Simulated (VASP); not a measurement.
# EuHg2 (P6/mmm) in VASP: single point with LDA

Aim: the single point of EuHg2 with LDA.

Program: VASP 6.6.1. These are calculated values, not measurements. Logs are shortened: lines on timing, memory, paths and dates and some standing lists are left out, and cuts for length are marked.

## Step 1: The cell of the first run

Symmetry: P6/mmm, No. 191, hexagonal system. The conventional cell has a = 4.970 Å, b = 4.970 Å, c = 3.705 Å, α = 90.00°, β = 90.00°, γ = 120.00°. Eu (site symmetry 6/mmm) has 12 Hg at 3.42 Å and 2 Eu at 3.71 Å within 4.5 Å. Within 3.8 Å of Hg (site symmetry -6m2) lie 5 Hg at 2.87 to 3.71 Å and 6 Eu at 3.42 Å.

## Step 2: Single point, LDA, collinear spin, ferromagnetic start

INCAR

```
SYSTEM = EuHg2
ALGO = Normal
EDIFF = 1E-6
ENCUT = 520
GGA = CA
ISIF = 2
ISMEAR = -1
ISPIN = 2
LASPH = .TRUE.
LCHARG = .FALSE.
LMAXMIX = 6
LORBIT = 11
LREAL = .FALSE.
LWAVE = .FALSE.
MAGMOM = 6.8 0 0
NBANDS = 32
NELM = 150
PREC = Accurate
SIGMA = 0.05
```

KPOINTS

```
k-points
0
G
  5 5 10
  0 0 0
```

POSCAR

```
EuHg2
1.0
    4.9700000000      0.0000000000      0.0000000000
   -2.4850000000      4.3041462568      0.0000000000
    0.0000000000      0.0000000000      3.7050000000
Eu Hg
1 2
Direct
    0.0000000000      0.0000000000      0.0000000000
    0.3333333333      0.6666666667      0.5000000000
    0.6666666667      0.3333333333      0.5000000000
```

Potentials or basis: VASP PAW PBE potentials, release 64 (Eu, Hg).

Started as:

```sh
$ cat potpaw_PBE.64/Eu/POTCAR potpaw_PBE.64/Hg/POTCAR > POTCAR
$ mpirun -np 1 vasp_std > vasp.out
```

OUTCAR:

```text
SYSTEM = EuHg2
   EDIFF = 1E-6
   ENCUT = 520
   GGA = CA
   ISIF = 2
   ISMEAR = -1
   ISPIN = 2
   LASPH = .TRUE.
   LORBIT = 11
   LREAL = .FALSE.
   NELM = 150
   PREC = Accurate

 ion  position               nearest neighbor table
   1  0.000  0.000  0.000-   2 3.42   3 3.42   2 3.42   3 3.42   2 3.42   2 3.42   3 3.42   3 3.42
                             3 3.42   3 3.42   2 3.42   2 3.42
   2  0.333  0.667  0.500-   3 2.87   3 2.87   3 2.87   1 3.42   1 3.42   1 3.42   1 3.42   1 3.42
                             1 3.42
   3  0.667  0.333  0.500-   2 2.87   2 2.87   2 2.87   1 3.42   1 3.42   1 3.42   1 3.42   1 3.42
                             1 3.42

  LATTYP: Found a hexagonal cell.
 ALAT       =     4.9700000000
 C/A-ratio  =     0.7454728370

  Lattice vectors:

 A1 = (   4.9700000000,   0.0000000000,   0.0000000000)
 A2 = (  -2.4850000000,   4.3041462568,   0.0000000000)
 A3 = (   0.0000000000,   0.0000000000,   3.7050000000)

Analysis of symmetry for initial positions (statically):
=====================================================================
 Subroutine PRICEL returns:
 Original cell was already a primitive cell.

 Routine SETGRP: Setting up the symmetry group for a
 hexagonal supercell.

 Subroutine GETGRP returns: Found 24 space group operations
 (whereof 24 operations were pure point group operations)
 out of a pool of 24 trial point group operations.

The static configuration has the point symmetry D_6h.

Analysis of symmetry for dynamics (positions and initial velocities):
=====================================================================
 Subroutine PRICEL returns:
 Original cell was already a primitive cell.

 Routine SETGRP: Setting up the symmetry group for a
 hexagonal supercell.

 Subroutine GETGRP returns: Found 24 space group operations
 (whereof 24 operations were pure point group operations)
 out of a pool of 24 trial point group operations.

The dynamic configuration has the point symmetry D_6h.

Analysis of structural, dynamic, and magnetic symmetry:
=====================================================================
 Subroutine PRICEL returns:
 Original cell was already a primitive cell.

 Routine SETGRP: Setting up the symmetry group for a
 hexagonal supercell.

 Subroutine GETGRP returns: Found 24 space group operations
 (whereof 24 operations were pure point group operations)
 out of a pool of 24 trial point group operations.

[... 126 lines left out ...]
   LORBIT       =     11    0 simple, 1 ext, 2 COOP (PROOUT), +10 PAW based schemes
   GGA     = CA    functional components
   LHFCALC =     F    Hartree Fock is set to
   AEXX    =    0.0000 exact exchange contribution
   IVDW    =     0    specifies the selected vdW correction
   LEPSILON=     F    determine dielectric tensor
   LRPA    =     F    only Hartree local field effects (RPA)
 spin polarized calculation
  energy-cutoff  :      520.00
  volume of cell :       79.26
 maximum number of plane-waves:      2160
 NGX is ok and might be reduce to    40
   NGX = 19   NGY = 19   NGZ = 13

 number of electron      41.0000002 magnetization       6.9810292

 Free energy of the ion-electron system (eV)
  ---------------------------------------------------
  ext. energy  EPLUGINS =         0.00000000
  ---------------------------------------------------
  free energy    TOTEN  =       -15.13871265 eV

  energy without entropy =      -15.11350318  energy(sigma->0) =      -15.12610791

 E-fermi :   2.8626     XC(G=0): -10.7927

 val. band max:        2.8537856805   @ k =   0.2000   0.2000   0.4000
 cond. band min:       2.8761830372   @ k =   0.0000   0.0000   0.0000
 fundamental gap:      0.0223973568
 Fermi energy:         2.8625627767

 spin component 1

 k-point     1 :       0.0000    0.0000    0.0000
  band No.  band energies     occupation
      1     -38.3820      1.00000
      2     -17.2913      1.00000
      3     -17.2913      1.00000
      4     -17.1462      1.00000
      5      -5.7505      1.00000
      6      -4.7973      1.00000
[... 829 lines left out ...]
     31       8.7670      0.00000
     32       9.4529      0.00000

 [... further k-points ...]

 spin component 2

 k-point     1 :       0.0000    0.0000    0.0000
  band No.  band energies     occupation
      1     -35.5945      1.00000
      2     -15.2313      1.00000
      3     -15.2313      1.00000
      4     -15.0326      1.00000
      5      -5.6676      1.00000
      6      -4.7480      1.00000
[... 829 lines left out ...]
     31       9.5264      0.00000
     32      10.0527      0.00000

 [... further k-points ...]

------------------------ aborting loop because EDIFF is reached ----------------------------------------

  FORCE on cell =-STRESS in cart. coord.  units (eV):
  Direction    XX          YY          ZZ          XY          YZ          ZX
  --------------------------------------------------------------------------------------
  -------------------------------------------------------------------------------------
  Total       -2.0975992     -2.0975992     -1.7746249      0.0000000     -0.0000000      0.0000000
  in kB      -42.4034765    -42.4034765    -35.8744739      0.0000000     -0.0000000      0.0000000
  external PRESSURE =     -40.2271423 kB  Pullay stress =       0.0000000 kB

 VOLUME and BASIS-vectors are now :
 -----------------------------------------------------------------------------
  energy-cutoff  :      520.00
  volume of cell :       79.26
      direct lattice vectors                 reciprocal lattice vectors
     4.970000000  0.000000000  0.000000000     0.201207243  0.116167056  0.000000000
    -2.485000000  4.304146257  0.000000000     0.000000000  0.232334112  0.000000000
     0.000000000  0.000000000  3.705000000     0.000000000  0.000000000  0.269905533

 POSITION                                       TOTAL-FORCE (eV/Angst)
 -----------------------------------------------------------------------------------
      0.00000      0.00000      0.00000        -0.000000      0.000000      0.000000
     -0.00000      2.86943      1.85250         0.000000     -0.000000      0.000000
      2.48500      1.43472      1.85250         0.000000      0.000000      0.000000
 -----------------------------------------------------------------------------------
    total drift:                                0.000000     -0.000000      0.000000

  FREE ENERGIE OF THE ION-ELECTRON SYSTEM (eV)
  ---------------------------------------------------
  free  energy   TOTEN  =       -15.1387126455 eV

  energy  without entropy=      -15.1135031776  energy(sigma->0) =      -15.12610791

 total charge

# of ion       s       p       d       f       tot
--------------------------------------------------
    1        2.039   5.682   0.304   6.629  14.654
    2        0.866   0.423   9.256   0.000  10.546
    3        0.866   0.423   9.256   0.000  10.546
--------------------------------------------------
tot          3.771   6.529  18.816   6.629  35.745

 magnetization (x)

# of ion       s       p       d       f       tot
--------------------------------------------------
    1       -0.005  -0.085   0.071   6.607   6.588
    2       -0.010   0.012   0.001   0.000   0.003
    3       -0.010   0.012   0.001   0.000   0.003
--------------------------------------------------
tot         -0.025  -0.061   0.073   6.607   6.594
```

Run time: 3.8 min. Hardware: 1 thread of AMD EPYC 7R43 (Zen 3), shared host; peak memory 0.25 GiB.

Results:

| Property | Result |
| --- | --- |
| Free energy | -15.1387 eV |
| Pressure | -4.0 GPa |
| Band gap on the k mesh | zero (filled and empty bands overlap) |
| Net moment | 6.98 μB per cell |
| Site moments | Eu +6.59; Hg +0.00 μB |
| Valence electrons inside the program's atomic spheres | Eu 14.65; Hg 10.55 |

Levels at points of the mesh, in eV from the Fermi level:
Spin up:
| k point | band 20 | band 21 | band 22 | band 23 | band 24 | band 25 | band 26 | band 27 | band 28 | band 29 |
| --- | --- | --- | --- | --- | --- | --- | --- | --- | --- | --- |
| (0.00, 0.00, 0.00) | -0.41 | -0.36 | -0.32 | -0.31 | -0.31 | 0.39 | 0.55 | 3.96 | 3.96 | 4.38 |
| (0.00, 0.00, 0.50) | -0.42 | -0.31 | -0.30 | -0.30 | 1.43 | 1.43 | 1.87 | 2.76 | 2.76 | 3.14 |
Spin down:
```
           k point  band 13  band 14  band 15  band 16  band 17  band 18  band 19  band 20  band 21  band 22
(0.00, 0.00, 0.00)    -7.01    -6.70    -6.70    -0.18    -0.18     0.01     1.08     3.49     3.70     3.70
(0.00, 0.00, 0.50)    -6.76    -6.36    -5.21    -2.84     1.89     1.99     1.99     2.39     2.39     3.04
```

Caveat: the cell stands under tension; the PAW data sets were made with another functional, which shifts forces and pressure a little; spin-orbit coupling is left out, which moves the levels of the heavy elements; semilocal functionals describe open f shells poorly, which spoils levels, moments and volumes. The state reached can hang on the start; a lower one may exist.
